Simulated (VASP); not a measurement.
# Cu2As (P4/nmm) in VASP: notebook, part 2 of 2

VASP 6.6.1. Earlier steps stand in the parts before.

### 4 Relaxation of cell and atoms, PBEsol

This run uses another cell than the first one, of 14.21 Å³/atom.

Contents of INCAR:

```
PREC = Accurate
ENCUT = 600
EDIFF = 1E-6
ISMEAR = 0
SIGMA = 0.1
LREAL = False
LASPH = True
NELM = 100
ALGO = Normal
ISIF = 3
LWAVE = False
LCHARG = False
GGA = PS
IBRION = 2
NSW = 100
EDIFFG = -0.002
```

Contents of KPOINTS:

```
Automatic mesh
0
Gamma
  10 10 6
```

Contents of POSCAR:

```
Cu2As
1.0
    3.7880000000      0.0000000000      0.0000000000
    0.0000000000      3.7880000000      0.0000000000
    0.0000000000      0.0000000000      5.9420000000
Cu As
4 2
Direct
    0.0000000000      0.0000000000      0.0000000000
    0.5000000000      0.5000000000      0.0000000000
    0.0000000000      0.5000000000      0.3030000000
    0.5000000000      0.0000000000      0.6970000000
    0.0000000000      0.5000000000      0.7090000000
    0.5000000000      0.0000000000      0.2910000000
```

Potentials or basis: VASP PAW PBE potentials, release 64 (Cu, As).

The run is started by

```bash
$ cat potpaw_PBE.64/Cu/POTCAR potpaw_PBE.64/As/POTCAR > POTCAR
$ mpirun -np 1 vasp_std > vasp.out
```

OUTCAR:

```text
PREC = Accurate
   ENCUT = 600
   EDIFF = 1E-6
   ISMEAR = 0
   LREAL = False
   LASPH = True
   NELM = 100
   ISIF = 3
   GGA = PS
   IBRION = 2
   NSW = 100
   EDIFFG = -0.002

 ion  position               nearest neighbor table
   1  0.000  0.000  0.000-   5 2.56   6 2.56   5 2.56   6 2.56   3 2.61   3 2.61   4 2.61   4 2.61
                             2 2.68   2 2.68   2 2.68   2 2.68
   2  0.500  0.500  0.000-   5 2.56   6 2.56   6 2.56   5 2.56   4 2.61   3 2.61   3 2.61   4 2.61
                             1 2.68   1 2.68   1 2.68   1 2.68
   3  0.000  0.500  0.303-   5 2.41   2 2.61   1 2.61   1 2.61   2 2.61   6 2.68   6 2.68   6 2.68
                             6 2.68
   4  0.500  0.000  0.697-   6 2.41   2 2.61   1 2.61   2 2.61   1 2.61   5 2.68   5 2.68   5 2.68
                             5 2.68
   5  0.000  0.500  0.709-   3 2.41   2 2.56   1 2.56   1 2.56   2 2.56   4 2.68   4 2.68   4 2.68
                             4 2.68
   6  0.500  0.000  0.291-   4 2.41   2 2.56   1 2.56   2 2.56   1 2.56   3 2.68   3 2.68   3 2.68
                             3 2.68

  LATTYP: Found a simple tetragonal cell.
 ALAT       =     3.7880000000
 C/A-ratio  =     1.5686378036

  Lattice vectors:

 A1 = (   3.7880000000,   0.0000000000,   0.0000000000)
 A2 = (   0.0000000000,   3.7880000000,   0.0000000000)
 A3 = (   0.0000000000,   0.0000000000,   5.9420000000)

Analysis of symmetry for initial positions (statically):
=====================================================================
 Subroutine PRICEL returns:
 Original cell was already a primitive cell.

 Routine SETGRP: Setting up the symmetry group for a
 simple tetragonal supercell.

 Subroutine GETGRP returns: Found 16 space group operations
 (whereof  8 operations were pure point group operations)
 out of a pool of 16 trial point group operations.

The static configuration has the point symmetry D_2d.
 The point group associated with its full space group is D_4h.

Analysis of symmetry for dynamics (positions and initial velocities):
=====================================================================
 Subroutine PRICEL returns:
 Original cell was already a primitive cell.

 Routine SETGRP: Setting up the symmetry group for a
 simple tetragonal supercell.

 Subroutine GETGRP returns: Found 16 space group operations
 (whereof  8 operations were pure point group operations)
 out of a pool of 16 trial point group operations.

The dynamic configuration has the point symmetry D_2d.
 The point group associated with its full space group is D_4h.

 Subroutine INISYM returns: Found 16 space group operations
 (whereof  8 operations are pure point group operations),
 and found     1 'primitive' translations

----------------------------------------------------------------------------------------

                                     Primitive cell

  volume of cell :      85.2614

  direct lattice vectors                    reciprocal lattice vectors
     3.788000000  0.000000000  0.000000000     0.263991552  0.000000000  0.000000000
     0.000000000  3.788000000  0.000000000     0.000000000  0.263991552  0.000000000
     0.000000000  0.000000000  5.942000000     0.000000000  0.000000000  0.168293504

  length of vectors
     3.788000000  3.788000000  5.942000000     0.263991552  0.263991552  0.168293504

  position of ions in fractional coordinates (direct lattice)
     0.000000000  0.000000000  0.000000000
[... 82 lines left out ...]
   LSORBIT =      F    spin-orbit coupling
   LASPH  =      T    aspherical Exc in radial PAW
   ENCUT  =  600.0 eV  44.10 Ry    6.64 a.u.   7.57  7.57 11.87*2*pi/ulx,y,z
   NELM   =    100;   NELMIN=  2; NELMDL= -5     # of ELM steps
   EDIFF  = 0.1E-05   stopping-criterion for ELM
   LREAL  =      F    real-space projection
   EDIFFG = -.2E-02   stopping-criterion for IOM
   NSW    =    100    number of steps for IOM
   IBRION =      2    ionic relax: 0-MD 1-quasi-New 2-CG
   NFREE  =      1    steps in history (QN), initial steepest desc. (CG)
   ISIF   =      3    stress and relaxation
   ISYM   =      2    0-nonsym 1-usesym 2-fastsym
   POTIM  = 0.5000    time-step for ionic-motion
   TEBEG  =    0.0;   TEEND  =   0.0 temperature during run
   PSTRESS=    0.0 pullay stress
   NELECT =      54.0000    total number of electrons
   NUPDOWN=      -1.0000    fix difference up-down
   EMIN   =  10.00;   EMAX   =-10.00  energy-range for DOS
   EFERMI =   0.00;   METHOD = LEGACY
   ISMEAR =     0;   SIGMA  =   0.10  broadening in eV -4-tet -1-fermi 0-gaus
   EFERMI_NEDOS =   21; number of points for ismear=-14 and -15
   IALGO  =     38    algorithm
   IMIX   =      4    mixing-type and parameters
     AMIX     =   0.40;   BMIX     =  1.00
     AMIX_MAG =   1.60;   BMIX_MAG =  1.00
  volume/ion in A,a.u.               =      14.21        95.90
  Fermi-wavevector in a.u.,A,eV,Ry     =   1.405903  2.656771 26.892759  1.976562
  Thomas-Fermi vector in A             =   2.528317
   LORBIT       =      0    0 simple, 1 ext, 2 COOP (PROOUT), +10 PAW based schemes
   GGA     = PS    functional components
   LHFCALC =     F    Hartree Fock is set to
   AEXX    =    0.0000 exact exchange contribution
   IVDW    =     0    specifies the selected vdW correction
   LEPSILON=     F    determine dielectric tensor
   LRPA    =     F    only Hartree local field effects (RPA)
 conjugate gradient relaxation of ions
 non-spin polarized calculation
 Gauss-broadening in eV      SIGMA  =   0.10
  energy-cutoff  :      600.00
  volume of cell :       85.26
 maximum number of plane-waves:      2866
   NGX = 15   NGY = 15   NGZ = 23

--------------------------------------- Ionic step        1  -------------------------------------------

 number of electron      54.0000027 magnetization

 Free energy of the ion-electron system (eV)
  ---------------------------------------------------
  ext. energy  EPLUGINS =         0.00000000
  ---------------------------------------------------
  free energy    TOTEN  =       -27.42321054 eV

  energy without entropy =      -27.41607726  energy(sigma->0) =      -27.41964390

------------------------ aborting loop because EDIFF is reached ----------------------------------------

  FORCE on cell =-STRESS in cart. coord.  units (eV):
  Direction    XX          YY          ZZ          XY          YZ          ZX
  --------------------------------------------------------------------------------------
  -------------------------------------------------------------------------------------
  Total       -2.1861294     -2.1861294     -2.3385562      0.0000000     -0.0000000      0.0000000
  in kB      -41.0803238    -41.0803238    -43.9446300      0.0000000     -0.0000000      0.0000000
  external PRESSURE =     -42.0350925 kB  Pullay stress =       0.0000000 kB
[... 101 lines left out ...]
  FREE ENERGIE OF THE ION-ELECTRON SYSTEM (eV)
  ---------------------------------------------------
  free  energy   TOTEN  =       -27.4669845416 eV

  energy  without entropy=      -27.4597605382  energy(sigma->0) =      -27.46337254

[... ionic steps 4 to 69 ...]

--------------------------------------- Ionic step       70  -------------------------------------------

 number of electron      54.0000041 magnetization

------------------------ aborting loop because EDIFF is reached ----------------------------------------
[... 75 lines left out ...]
--------------------------------------- Ionic step       72  -------------------------------------------

 number of electron      54.0000041 magnetization

 Free energy of the ion-electron system (eV)
  ---------------------------------------------------
  ext. energy  EPLUGINS =         0.00000000
  ---------------------------------------------------
  free energy    TOTEN  =       -27.46925239 eV

  energy without entropy =      -27.46180828  energy(sigma->0) =      -27.46553033

 E-fermi :   7.4995     XC(G=0): -12.1058

 val. band max:        7.4926745646   @ k =   0.3000   0.0000   0.3333
 cond. band min:       7.5299803581   @ k =   0.5000   0.2000   0.5000
 fundamental gap:      0.0373057934
 Fermi energy:         7.4995276436

 k-point     1 :       0.0000    0.0000    0.0000
  band No.  band energies     occupation
      1      -6.0716      2.00000
      2      -4.0397      2.00000
      3       0.3361      2.00000
      4       2.4725      2.00000
      5       2.6857      2.00000
      6       2.6857      2.00000
[... 829 lines left out ...]
     31      12.2319      0.00000
     32      13.1069      0.00000

 [... further k-points ...]

------------------------ aborting loop because EDIFF is reached ----------------------------------------

  FORCE on cell =-STRESS in cart. coord.  units (eV):
  Direction    XX          YY          ZZ          XY          YZ          ZX
  --------------------------------------------------------------------------------------
  -------------------------------------------------------------------------------------
  Total        0.0047075      0.0047075     -0.0010385      0.0000000      0.0000000      0.0000000
  in kB        0.0915183      0.0915183     -0.0201894      0.0000000      0.0000000      0.0000000
  external PRESSURE =       0.0542824 kB  Pullay stress =       0.0000000 kB
[... 21 lines left out ...]
  FREE ENERGIE OF THE ION-ELECTRON SYSTEM (eV)
  ---------------------------------------------------
  free  energy   TOTEN  =       -27.4692523850 eV

  energy  without entropy=      -27.4618082783  energy(sigma->0) =      -27.46553033

 reached required accuracy - stopping structural energy minimisation
```

It took 56 min on 1 thread of Intel Xeon 6975P-C (Granite Rapids), shared host; peak memory 0.36 GiB.

What came out:

```
Free energy                           : -27.4693 eV
Relaxed volume                        : 13.74 Å³/atom
Relaxed cell                          : a = 3.750 Å, b = 3.750 Å, c = 5.861 Å, α = 90.00°, β = 90.00°, γ = 90.00°
Space group after relaxing (to 0.1 Å) : P4/nmm (No. 129)
Energy gained by relaxing             : 7.7 meV/atom
Ionic steps                           : 72
Pressure after relaxing               : 0.0 GPa
Band gap on the k mesh                : zero (bands 27 and 28 overlap by 3.47 eV)
```

The path:
```
step  energy change (eV)  largest force (eV/Å)  pressure (GPa)  volume (Å³)
   1              0.0000                0.2324           -4.20        85.26
   3             -0.0438                0.1133            0.26        82.30
   5             -0.0447                0.0781            0.10        82.42
   7             -0.0453                0.0555           -0.07        82.48
   9             -0.0459                0.0166            0.29        82.31
  11             -0.0458                0.0218           -0.30        82.58
  13             -0.0460                0.0139            0.05        82.45
  15             -0.0460                0.0147           -0.03        82.46
  17             -0.0460                0.0154           -0.07        82.46
  19             -0.0460                0.0067            0.15        82.39
  21             -0.0460                0.0065           -0.07        82.40
  23             -0.0460                0.0045            0.18        82.40
  25             -0.0460                0.0070            0.10        82.43
  27             -0.0460                0.0076           -0.05        82.44
  29             -0.0460                0.0074            0.03        82.43
  31             -0.0460                0.0068            0.00        82.43
  33             -0.0460                0.0038           -0.02        82.43
  35             -0.0460                0.0052           -0.03        82.43
  37             -0.0460                0.0041            0.13        82.40
  39             -0.0460                0.0048            0.02        82.42
  41             -0.0460                0.0042           -0.10        82.40
  43             -0.0460                0.0039           -0.02        82.38
  45             -0.0460                0.0043            0.05        82.38
  47             -0.0460                0.0032            0.09        82.37
  49             -0.0460                0.0043            0.03        82.38
  51             -0.0460                0.0045            0.04        82.38
  53             -0.0460                0.0044            0.05        82.38
  55             -0.0460                0.0042            0.05        82.38
  57             -0.0460                0.0040            0.06        82.38
  59             -0.0460                0.0040            0.06        82.38
  61             -0.0460                0.0040            0.06        82.38
  63             -0.0460                0.0040            0.06        82.38
  65             -0.0460                0.0033            0.06        82.39
  67             -0.0460                0.0014           -0.10        82.43
  69             -0.0460                0.0022            0.01        82.41
  71             -0.0460                0.0019            0.03        82.41
  72             -0.0460                0.0015            0.01        82.41
```

Final structure:
```yaml
crystal:
  lattice:
    - [3.74990, 0.00000, 0.00000]
    - [0.00000, 3.74990, 0.00000]
    - [0.00000, 0.00000, 5.86069]
  atoms:
    - { symbol: Cu, position: [0.00000, 0.00000, 0.00000] }
    - { symbol: Cu, position: [0.50000, 0.50000, 0.00000] }
    - { symbol: Cu, position: [0.00000, 0.50000, 0.29838] }
    - { symbol: Cu, position: [0.50000, 0.00000, 0.70162] }
    - { symbol: As, position: [0.00000, 0.50000, 0.70959] }
    - { symbol: As, position: [0.50000, 0.00000, 0.29041] }
```

Levels at points of the mesh, in eV from the Fermi level:
```tsv
k point	band 24	band 25	band 26	band 27	band 28	band 29	band 30	band 31
(0.00, 0.00, 0.00)	-2.39	-2.26	-0.80	0.89	0.96	0.96	2.66	4.14
(0.50, 0.00, 0.00)	-2.04	-1.61	-1.61	1.05	1.05	3.40	3.40	5.24
(0.50, 0.50, 0.00)	-2.30	-2.07	-2.07	-2.01	-2.01	0.11	0.11	2.95
(0.00, 0.00, 0.50)	-1.46	-0.91	-0.91	-0.21	-0.21	2.08	2.52	4.20
(0.50, 0.00, 0.50)	-2.37	0.52	0.52	1.47	1.47	1.47	1.47	4.17
(0.50, 0.50, 0.50)	-2.48	-2.35	-2.35	-1.67	-1.67	3.22	3.22	4.45
```

Caveat: the PAW data sets were made with another functional, which shifts forces and pressure a little.

### 5 Single point, PBEsol

This run uses another cell than the first one, of 14.21 Å³/atom.

Contents of INCAR:

```
SYSTEM = Cu2As
ALGO = Normal ; EDIFF = 1E-7
ENCUT = 520 ; GGA = PS
ISIF = 2 ; ISMEAR = 0
LASPH = .TRUE. ; LCHARG = .FALSE.
LREAL = .FALSE. ; LWAVE = .FALSE.
NBANDS = 36 ; NELM = 100
PREC = Accurate ; SIGMA = 0.1
```

Contents of KPOINTS:

```
k-points
0
G
  6 6 4
  0 0 0
```

POSCAR is that of step 4.

The run is started by

```bash
$ cat potpaw_PBE.64/Cu/POTCAR potpaw_PBE.64/As/POTCAR > POTCAR
$ mpirun -np 1 vasp_std > vasp.out
```

Wall time 56 s (1 thread of Intel Xeon 6975P-C (Granite Rapids), shared host); peak memory 0.22 GiB.

Results (log left out):

- Free energy: -27.3872 eV
- Pressure: -4.3 GPa
- Largest force: 0.241 eV/Å
- Band gap on the k mesh: zero (bands 27 and 28 overlap by 3.33 eV)

Forces in eV/Å, atoms in the order of the input:
```
Cu   0.000  0.000  0.000
Cu   0.000  0.000  0.000
Cu   0.000  0.000 -0.241
Cu   0.000  0.000  0.241
As   0.000  0.000  0.241
As   0.000  0.000 -0.241
```

Stress tensor (GPa, compression positive):
```
-3.94  0.00  0.00
 0.00 -3.94  0.00
 0.00  0.00 -4.96
```

Levels at points of the mesh, in eV from the Fermi level:
| k point | band 23 | band 24 | band 25 | band 26 | band 27 | band 28 | band 29 | band 30 | band 31 | band 32 |
| --- | --- | --- | --- | --- | --- | --- | --- | --- | --- | --- |
| (0.00, 0.00, 0.00) | -2.29 | -2.29 | -2.19 | -0.81 | 0.71 | 0.93 | 0.93 | 2.58 | 4.08 | 5.31 |
| (0.50, 0.00, 0.00) | -2.00 | -2.00 | -1.58 | -1.58 | 1.04 | 1.04 | 3.37 | 3.37 | 5.06 | 5.06 |
| (0.50, 0.50, 0.00) | -2.21 | -2.21 | -1.96 | -1.96 | -1.94 | -1.94 | 0.05 | 0.05 | 2.84 | 2.84 |
| (0.00, 0.00, 0.50) | -2.19 | -1.46 | -0.83 | -0.83 | -0.24 | -0.24 | 1.94 | 2.46 | 3.99 | 4.53 |
| (0.50, 0.00, 0.50) | -2.30 | -2.30 | 0.45 | 0.45 | 1.39 | 1.39 | 1.42 | 1.42 | 4.17 | 4.17 |
| (0.50, 0.50, 0.50) | -2.40 | -2.40 | -2.26 | -2.26 | -1.60 | -1.60 | 3.07 | 3.07 | 4.34 | 4.34 |

Caveat: the cell stands under tension; the PAW data sets were made with another functional, which shifts forces and pressure a little.

### 6 The runs side by side

| task | cell | k mesh | cutoff (eV) | gap on the mesh (eV) | pressure (GPa) | largest force (eV/Å) |
| --- | --- | --- | --- | --- | --- | --- |
| single point | a = 3.747, b = 3.747, c = 5.847 Å, 6 atoms, atomic positions A | 10 × 10 × 6 | 520 | none | 0.5 | 0.01 |
| relaxation of cell and atoms | relaxed from a = 3.788, b = 3.788, c = 5.942 Å, 6 atoms, atomic positions B | 10 × 10 × 6 | 600 | none | 0.0 | - |
| single point | a = 3.788, b = 3.788, c = 5.942 Å, 6 atoms, atomic positions B | 6 × 6 × 4 | 520 | none | -4.3 | 0.24 |

Alike in all rows: level PBEsol; potentials or basis VASP PAW PBE potentials, release 64 (Cu, As); no spin polarisation; smearing gaussian 0.1 eV.

Caveats: the PAW data sets were made with another functional, which shifts forces and pressure a little; the cell stands under tension (at least some runs).

Total energies depend on the potentials used, so only differences within one code and one set of settings carry meaning.

The gap in the log of VASP goes by the Fermi energy; the results here count the filled bands.